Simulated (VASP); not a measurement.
# Cr23C6 (Fm-3m) in VASP: single point with PBEsol

Aim: the single point of Cr23C6 with PBEsol.

Everything below comes from runs of VASP 6.6.1. Logs are shortened: lines on timing, memory, paths and dates and some standing lists are left out, and cuts for length are marked.

**1. The cell of the first run**

It takes space group Fm-3m (No. 225, cubic). Conventional cell: a = 10.434 Å, b = 10.434 Å, c = 10.434 Å, α = 90.00°, β = 90.00°, γ = 90.00°. Within 2.7 Å of Cr (site symmetry 3m) lie 3 C at 2.07 Å and 10 Cr at 2.37 to 2.59 Å. Within 2.9 Å of Cr (site symmetry mm2) lie 2 C at 2.09 Å and 12 Cr at 2.37 to 2.86 Å. Cr (site symmetry -43m) has 16 Cr at 2.37 to 2.86 Å within 3.1 Å. Cr (site symmetry m-3m) has 12 Cr at 2.51 Å and 6 C at 2.88 Å within 3.3 Å. Within 2.7 Å of C (site symmetry 4mm) lie 8 Cr at 2.07 to 2.09 Å.

**2. Single point, PBEsol**

The input, INCAR:

```
PREC = Accurate
ENCUT = 520
EDIFF = 1E-6
ISMEAR = -1
SIGMA = 0.05
LREAL = Auto
LASPH = True
NELM = 80
ALGO = Normal
ISIF = 2
LWAVE = False
LCHARG = False
GGA = PS
NBANDS = 170
KPAR = 4
```

The input, KPOINTS:

```
Automatic mesh
0
Gamma
  7 7 7
```

The input, POSCAR:

```
Cr23C6
1.0
    0.0000000000      5.2168600638      5.2168600638
    5.2168600638      0.0000000000      5.2168600638
    5.2168600638      5.2168600638      0.0000000000
Cr C
23 6
Direct
    0.1187971247      0.1187971247      0.6436086259
    0.8812028753      0.3563913741      0.8812028753
    0.8812028753      0.8812028753      0.3563913741
    0.3563913741      0.8812028753      0.8812028753
    0.1187971247      0.1187971247      0.1187971247
    0.5000000000      0.1603817456      0.8396182544
    0.5000000000      0.1603817456      0.5000000000
    0.1603817456      0.5000000000      0.8396182544
    0.8396182544      0.1603817456      0.5000000000
    0.5000000000      0.5000000000      0.8396182544
    0.1603817456      0.5000000000      0.5000000000
    0.8396182544      0.5000000000      0.5000000000
    0.8396182544      0.5000000000      0.1603817456
    0.1603817456      0.8396182544      0.5000000000
    0.5000000000      0.5000000000      0.1603817456
    0.5000000000      0.8396182544      0.5000000000
    0.5000000000      0.8396182544      0.1603817456
    0.1187971247      0.6436086259      0.1187971247
    0.6436086259      0.1187971247      0.1187971247
    0.8812028753      0.8812028753      0.8812028753
    0.2500000000      0.2500000000      0.2500000000
    0.7500000000      0.7500000000      0.7500000000
    0.5000000000      0.5000000000      0.5000000000
    0.2235382000      0.7764618000      0.2235382000
    0.7764618000      0.7764618000      0.2235382000
    0.2235382000      0.2235382000      0.7764618000
    0.2235382000      0.7764618000      0.7764618000
    0.7764618000      0.2235382000      0.2235382000
    0.7764618000      0.2235382000      0.7764618000
```

Potentials or basis: VASP PAW PBE potentials, release 64 (Cr_pv, C).

Run with:

```
$ cat potpaw_PBE.64/Cr_pv/POTCAR potpaw_PBE.64/C/POTCAR > POTCAR
$ mpirun -np 4 vasp_std > vasp.out
```

OUTCAR:

```text
PREC = Accurate
   ENCUT = 520
   EDIFF = 1E-6
   ISMEAR = -1
   LREAL = Auto
   LASPH = True
   NELM = 80
   ISIF = 2
   GGA = PS

 ion  position               nearest neighbor table
   1  0.119  0.119  0.644-  26 2.07  27 2.07  29 2.07  21 2.37   2 2.48   4 2.48  20 2.48  11 2.59
                             7 2.59  16 2.59  12 2.59   9 2.59  14 2.59
   2  0.881  0.356  0.881-  29 2.07  28 2.07  26 2.07  22 2.37   1 2.48  19 2.48   5 2.48  12 2.59
                            10 2.59  15 2.59  11 2.59   8 2.59  13 2.59
   3  0.881  0.881  0.356-  25 2.07  24 2.07  28 2.07  22 2.37  18 2.48  19 2.48   5 2.48  12 2.59
                            16 2.59   7 2.59  11 2.59  14 2.59   9 2.59
   4  0.356  0.881  0.881-  27 2.07  26 2.07  24 2.07  22 2.37   1 2.48  18 2.48   5 2.48  16 2.59
                            10 2.59   7 2.59  15 2.59   6 2.59  17 2.59
   5  0.119  0.119  0.119-  24 2.07  26 2.07  28 2.07  21 2.37   3 2.48   4 2.48   2 2.48  14 2.59
                            17 2.59   6 2.59   8 2.59   9 2.59  13 2.59
   6  0.500  0.160  0.840-  26 2.09  29 2.09  17 2.37  10 2.51   7 2.51  23 2.51   8 2.51   9 2.51
                            20 2.59   5 2.59   4 2.59  19 2.59  22 2.86  21 2.86
   7  0.500  0.160  0.500-  26 2.09  28 2.09  16 2.37  15 2.51   6 2.51  23 2.51   9 2.51  11 2.51
                            19 2.59   1 2.59   4 2.59   3 2.59  22 2.86  21 2.86
   8  0.160  0.500  0.840-  26 2.09  27 2.09  13 2.37   6 2.51  14 2.51  23 2.51  10 2.51  11 2.51
                            20 2.59   5 2.59   2 2.59  18 2.59  22 2.86  21 2.86
   9  0.840  0.160  0.500-  28 2.09  29 2.09  14 2.37  13 2.51   6 2.51  23 2.51   7 2.51  12 2.51
[... 9 lines left out ...]
  14  0.160  0.840  0.500-  24 2.09  27 2.09   9 2.37  16 2.51  17 2.51  23 2.51   8 2.51  11 2.51
                            20 2.59   5 2.59   1 2.59   3 2.59  22 2.86  21 2.86
  15  0.500  0.500  0.160-  24 2.09  28 2.09  10 2.37  13 2.51  17 2.51  23 2.51   7 2.51  11 2.51
                            19 2.59  18 2.59   2 2.59   4 2.59  22 2.86  21 2.86
  16  0.500  0.840  0.500-  25 2.09  27 2.09   7 2.37  14 2.51  17 2.51  23 2.51  10 2.51  12 2.51
                             3 2.59   4 2.59  19 2.59   1 2.59  21 2.86  22 2.86
  17  0.500  0.840  0.160-  24 2.09  25 2.09   6 2.37  15 2.51  16 2.51  23 2.51  13 2.51  14 2.51
                            20 2.59   5 2.59  19 2.59   4 2.59  21 2.86  22 2.86
  18  0.119  0.644  0.119-  24 2.07  25 2.07  27 2.07  21 2.37   3 2.48   4 2.48  20 2.48  15 2.59
                            11 2.59  10 2.59  12 2.59  13 2.59   8 2.59
  19  0.644  0.119  0.119-  28 2.07  25 2.07  29 2.07  21 2.37   2 2.48   3 2.48  20 2.48  15 2.59
                             7 2.59  16 2.59  10 2.59  17 2.59   6 2.59
  20  0.881  0.881  0.881-  25 2.07  27 2.07  29 2.07  22 2.37  18 2.48  19 2.48   1 2.48   6 2.59
                             8 2.59   9 2.59  13 2.59  14 2.59  17 2.59
  21  0.250  0.250  0.250-   5 2.37   1 2.37  18 2.37  19 2.37  12 2.86  13 2.86  14 2.86  16 2.86
                            17 2.86   9 2.86  10 2.86  15 2.86  11 2.86   8 2.86   6 2.86   7 2.86
  22  0.750  0.750  0.750-  20 2.37   3 2.37   4 2.37   2 2.37   7 2.86   8 2.86   9 2.86  11 2.86
                            14 2.86  15 2.86   6 2.86  10 2.86  12 2.86  16 2.86  17 2.86  13 2.86
  23  0.500  0.500  0.500-   6 2.51   7 2.51   8 2.51   9 2.51  10 2.51  11 2.51  12 2.51  13 2.51
                            14 2.51  15 2.51  16 2.51  17 2.51
  24  0.224  0.776  0.224-  18 2.07   4 2.07   3 2.07   5 2.07  14 2.09  15 2.09  17 2.09  11 2.09

  25  0.776  0.776  0.224-   3 2.07  18 2.07  19 2.07  20 2.07  17 2.09  12 2.09  13 2.09  16 2.09

  26  0.224  0.224  0.776-   1 2.07   2 2.07   4 2.07   5 2.07   6 2.09   7 2.09   8 2.09  11 2.09

  27  0.224  0.776  0.776-   4 2.07   1 2.07  18 2.07  20 2.07  14 2.09  16 2.09   8 2.09  10 2.09

  28  0.776  0.224  0.224-  19 2.07   3 2.07   2 2.07   5 2.07   9 2.09  13 2.09  15 2.09   7 2.09

  29  0.776  0.224  0.776-   2 2.07   1 2.07  19 2.07  20 2.07  10 2.09  12 2.09   6 2.09   9 2.09

  LATTYP: Found a face centered cubic cell.
 ALAT       =    10.4337201276

  Lattice vectors:

 A1 = (   0.0000000000,   5.2168600638,   5.2168600638)
 A2 = (   5.2168600638,   0.0000000000,   5.2168600638)
 A3 = (   5.2168600638,   5.2168600638,   0.0000000000)

Analysis of symmetry for initial positions (statically):
=====================================================================
 Subroutine PRICEL returns:
 Original cell was already a primitive cell.

 Routine SETGRP: Setting up the symmetry group for a
 face centered cubic supercell.

 Subroutine GETGRP returns: Found 48 space group operations
 (whereof 48 operations were pure point group operations)
 out of a pool of 48 trial point group operations.

The static configuration has the point symmetry O_h .

Analysis of symmetry for dynamics (positions and initial velocities):
[... 106 lines left out ...]
     0.013691870 -0.013691870  0.013691870     0.000000000  0.142857143  0.000000000
     0.013691870  0.013691870 -0.013691870     0.000000000  0.000000000  0.142857143

  Length of vectors
     0.023715015  0.023715015  0.023715015

  Shift w.r.t. Gamma in fractional coordinates (k-lattice)
     0.000000000  0.000000000  0.000000000

 Subroutine IBZKPT returns following result:
 ===========================================

 Found     20 irreducible k-points:

 Following reciprocal coordinates:
            Coordinates               Weight
  0.000000  0.000000  0.000000      1.000000
  0.142857  0.000000  0.000000      8.000000
  0.285714  0.000000  0.000000      8.000000
  0.428571  0.000000  0.000000      8.000000
  0.142857  0.142857  0.000000      6.000000
  0.285714  0.142857  0.000000     24.000000
[... 12 lines left out ...]
 -0.428571  0.428571  0.142857     24.000000
 -0.285714  0.428571  0.142857     24.000000
   k-points           NKPTS =     20   k-points in BZ     NKDIM =     20   number of bands    NBANDS=    170
   number of dos      NEDOS =    301   number of ions     NIONS =     29
   total plane-waves  NPLWV = 175616
   dimension x,y,z NGX =    56 NGY =   56 NGZ =   56
   dimension x,y,z NGXF=   112 NGYF=  112 NGZF=  112
   ions per type =              23   6
   NGX,Y,Z   is equivalent  to a cutoff of  12.62, 12.62, 12.62 a.u.
   NGXF,Y,Z  is equivalent  to a cutoff of  25.24, 25.24, 25.24 a.u.
 SYSTEM =  unknown system
   PREC   = accura    normal or accurate (medium, high low for compatibility)
   ISTART =      0    job   : 0-new  1-cont  2-samecut
   ICHARG =      2    charge: 1-file 2-atom 10-const
   ISPIN  =      1    spin polarized calculation?
   LNONCOLLINEAR =      F non collinear calculations
   LSORBIT =      F    spin-orbit coupling
   LASPH  =      T    aspherical Exc in radial PAW
   ENCUT  =  520.0 eV  38.22 Ry    6.18 a.u.  13.72 13.72 13.72*2*pi/ulx,y,z
   NELM   =     80;   NELMIN=  2; NELMDL= -5     # of ELM steps
   EDIFF  = 0.1E-05   stopping-criterion for ELM
   LREAL  =      T    real-space projection
   EDIFFG = 0.1E-04   stopping-criterion for IOM
   NSW    =      0    number of steps for IOM
   IBRION =     -1    ionic relax: 0-MD 1-quasi-New 2-CG
   NFREE  =      0    steps in history (QN), initial steepest desc. (CG)
   ISIF   =      2    stress and relaxation
   ISYM   =      2    0-nonsym 1-usesym 2-fastsym
   POTIM  = 0.5000    time-step for ionic-motion
   TEBEG  =    0.0;   TEEND  =   0.0 temperature during run
   PSTRESS=    0.0 pullay stress
   NELECT =     300.0000    total number of electrons
   NUPDOWN=      -1.0000    fix difference up-down
   EMIN   =  10.00;   EMAX   =-10.00  energy-range for DOS
   EFERMI =   0.00;   METHOD = LEGACY
   ISMEAR =    -1;   SIGMA  =   0.05  broadening in eV -4-tet -1-fermi 0-gaus
   EFERMI_NEDOS =   21; number of points for ismear=-14 and -15
   IALGO  =     38    algorithm
   IMIX   =      4    mixing-type and parameters
     AMIX     =   0.40;   BMIX     =  1.00
     AMIX_MAG =   1.60;   BMIX_MAG =  1.00
  volume/ion in A,a.u.               =       9.79        66.08
  Fermi-wavevector in a.u.,A,eV,Ry     =   1.667360  3.150854 37.825415  2.780090
  Thomas-Fermi vector in A             =   2.753395
   LORBIT       =      0    0 simple, 1 ext, 2 COOP (PROOUT), +10 PAW based schemes
   GGA     = PS    functional components
   LHFCALC =     F    Hartree Fock is set to
   AEXX    =    0.0000 exact exchange contribution
   IVDW    =     0    specifies the selected vdW correction
   LEPSILON=     F    determine dielectric tensor
   LRPA    =     F    only Hartree local field effects (RPA)
 non-spin polarized calculation
  energy-cutoff  :      520.00
  volume of cell :      283.96
 maximum number of plane-waves:      7727
   NGX = 27   NGY = 27   NGZ = 27

 number of electron     299.9999897 magnetization

 Free energy of the ion-electron system (eV)
  ---------------------------------------------------
  ext. energy  EPLUGINS =         0.00000000
  ---------------------------------------------------
  free energy    TOTEN  =      -297.57461471 eV

  energy without entropy =     -297.40721821  energy(sigma->0) =     -297.49091646

 E-fermi :  11.4345     XC(G=0): -14.1124

 val. band max:       11.4316946803   @ k =  -0.4286   0.1429   0.0000
 cond. band min:      11.4396059166   @ k =   0.1429   0.0000   0.0000
 fundamental gap:      0.0079112363
 Fermi energy:        11.4345184511

 k-point     1 :       0.0000    0.0000    0.0000
  band No.  band energies     occupation
      1     -31.9134      2.00000
      2     -31.9134      2.00000
      3     -31.8863      2.00000
      4     -31.8863      2.00000
      5     -31.8863      2.00000
      6     -31.8486      2.00000
[... 3289 lines left out ...]
    161      12.1014      0.00000
    162      12.1376      0.00000
 [bands above 162 left out]

------------------------ aborting loop because EDIFF is reached ----------------------------------------

  FORCE on cell =-STRESS in cart. coord.  units (eV):
  Direction    XX          YY          ZZ          XY          YZ          ZX
  --------------------------------------------------------------------------------------
  -------------------------------------------------------------------------------------
  Total       -0.5477972     -0.5477972     -0.5477972      0.0000000      0.0000000      0.0000000
  in kB       -3.0908138     -3.0908138     -3.0908138      0.0000000      0.0000000      0.0000000
  external PRESSURE =      -3.0908138 kB  Pullay stress =       0.0000000 kB

 VOLUME and BASIS-vectors are now :
 -----------------------------------------------------------------------------
  energy-cutoff  :      520.00
  volume of cell :      283.96
      direct lattice vectors                 reciprocal lattice vectors
     0.000000000  5.216860064  5.216860064    -0.095843092  0.095843092  0.095843092
     5.216860064  0.000000000  5.216860064     0.095843092 -0.095843092  0.095843092
     5.216860064  5.216860064  0.000000000     0.095843092  0.095843092 -0.095843092

 POSITION                                       TOTAL-FORCE (eV/Angst)
 -----------------------------------------------------------------------------------
      3.97736      3.97736      1.23950        -0.015081     -0.015081      0.015081
      6.45636      9.19422      6.45636         0.015081     -0.015081      0.015081
      6.45636      6.45636      9.19422         0.015081      0.015081     -0.015081
      9.19422      6.45636      6.45636        -0.015081      0.015081      0.015081
      1.23950      1.23950      1.23950         0.015081      0.015081      0.015081
      5.21686      6.98860      3.44512         0.000000      0.008981     -0.008981
[... 21 lines left out ...]
      2.33234      5.21686      5.21686         0.003859      0.000000      0.000000
      5.21686      8.10139      5.21686         0.000000     -0.003859      0.000000
 -----------------------------------------------------------------------------------
    total drift:                               -0.000000     -0.000000      0.000000

  FREE ENERGIE OF THE ION-ELECTRON SYSTEM (eV)
  ---------------------------------------------------
  free  energy   TOTEN  =      -297.5746147087 eV

  energy  without entropy=     -297.4072182143  energy(sigma->0) =     -297.49091646
```

Wall time 13 min (4 MPI ranks of AMD EPYC 7R43 (Zen 3), shared host); peak memory 0.79 GiB.

What came out:

```
Free energy            : -297.5746 eV
Pressure               : -0.3 GPa
Largest force          : 0.026 eV/Å
Band gap on the k mesh : zero (bands 150 and 151 overlap by 0.27 eV)
```

Forces on the atoms (eV/Å):
```
Cr  -0.015 -0.015  0.015
Cr   0.015 -0.015  0.015
Cr   0.015  0.015 -0.015
Cr  -0.015  0.015  0.015
Cr   0.015  0.015  0.015
Cr   0.000  0.009 -0.009
Cr  -0.009  0.000 -0.009
Cr   0.009  0.000 -0.009
Cr  -0.009  0.009  0.000
Cr   0.009  0.009  0.000
Cr   0.000 -0.009 -0.009
Cr   0.000  0.009  0.009
Cr  -0.009  0.000  0.009
Cr   0.009 -0.009  0.000
Cr  -0.009 -0.009  0.000
Cr   0.009  0.000  0.009
Cr   0.000 -0.009  0.009
Cr  -0.015  0.015 -0.015
Cr   0.015 -0.015 -0.015
Cr  -0.015 -0.015 -0.015
Cr   0.000  0.000  0.000
Cr   0.000  0.000  0.000
Cr   0.000  0.000  0.000
C    0.000  0.004  0.000
C    0.000  0.000 -0.004
C    0.000  0.000  0.004
C   -0.004  0.000  0.000
C    0.004  0.000  0.000
C    0.000 -0.004  0.000
```

Caveat: the PAW data sets were made with another functional, which shifts forces and pressure a little; the run has no spin polarisation. Spin polarisation is off, so any magnetic state and its effect on volume and gap are missing.
